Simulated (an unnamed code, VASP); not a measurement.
**SrBi: VASP beside the unnamed code**

```
Sr Bi
1.0
    -3.49740    3.49740    1.86797
     3.49740   -3.49740    1.86797
     3.49740    3.49740   -1.86797
Sr Bi
1 1
Direct
  0.00000 0.00000 0.00000
  0.25000 0.75000 0.50000
```

Alike in both runs: task single point; functional PBE; k mesh 6 × 6 × 6; occupations gaussian, width 0.1 eV; no spin polarisation.

|  | VASP | unnamed code |
| --- | --- | --- |
| version | VASP 6.6.1 | unnamed code |
| potentials or method | VASP PAW PBE potentials, release 64 (Sr_sv, Bi_d) | scalar-relativistic, plane waves, PAW |
| plane-wave cutoff (eV) | 520 | 420 |
| valence electrons in the cell | 25 | 25 |

The unnamed code gave:

- gap on the k mesh at the Fermi level (eV): none
- pressure (GPa): -3.9
- largest component of the traceless stress (GPa): 2.64

Q: Which values does VASP return?

A: gap on the k mesh at the Fermi level (eV): none; pressure (GPa): -3.9; largest component of the traceless stress (GPa): 2.63.

A gap of «none» marks a metal or a gap that the smearing closes. With one functional, cell and mesh, what is left measures potentials, basis and numerics.

Caveats: spin-orbit coupling is left out, which moves the levels of the heavy elements.
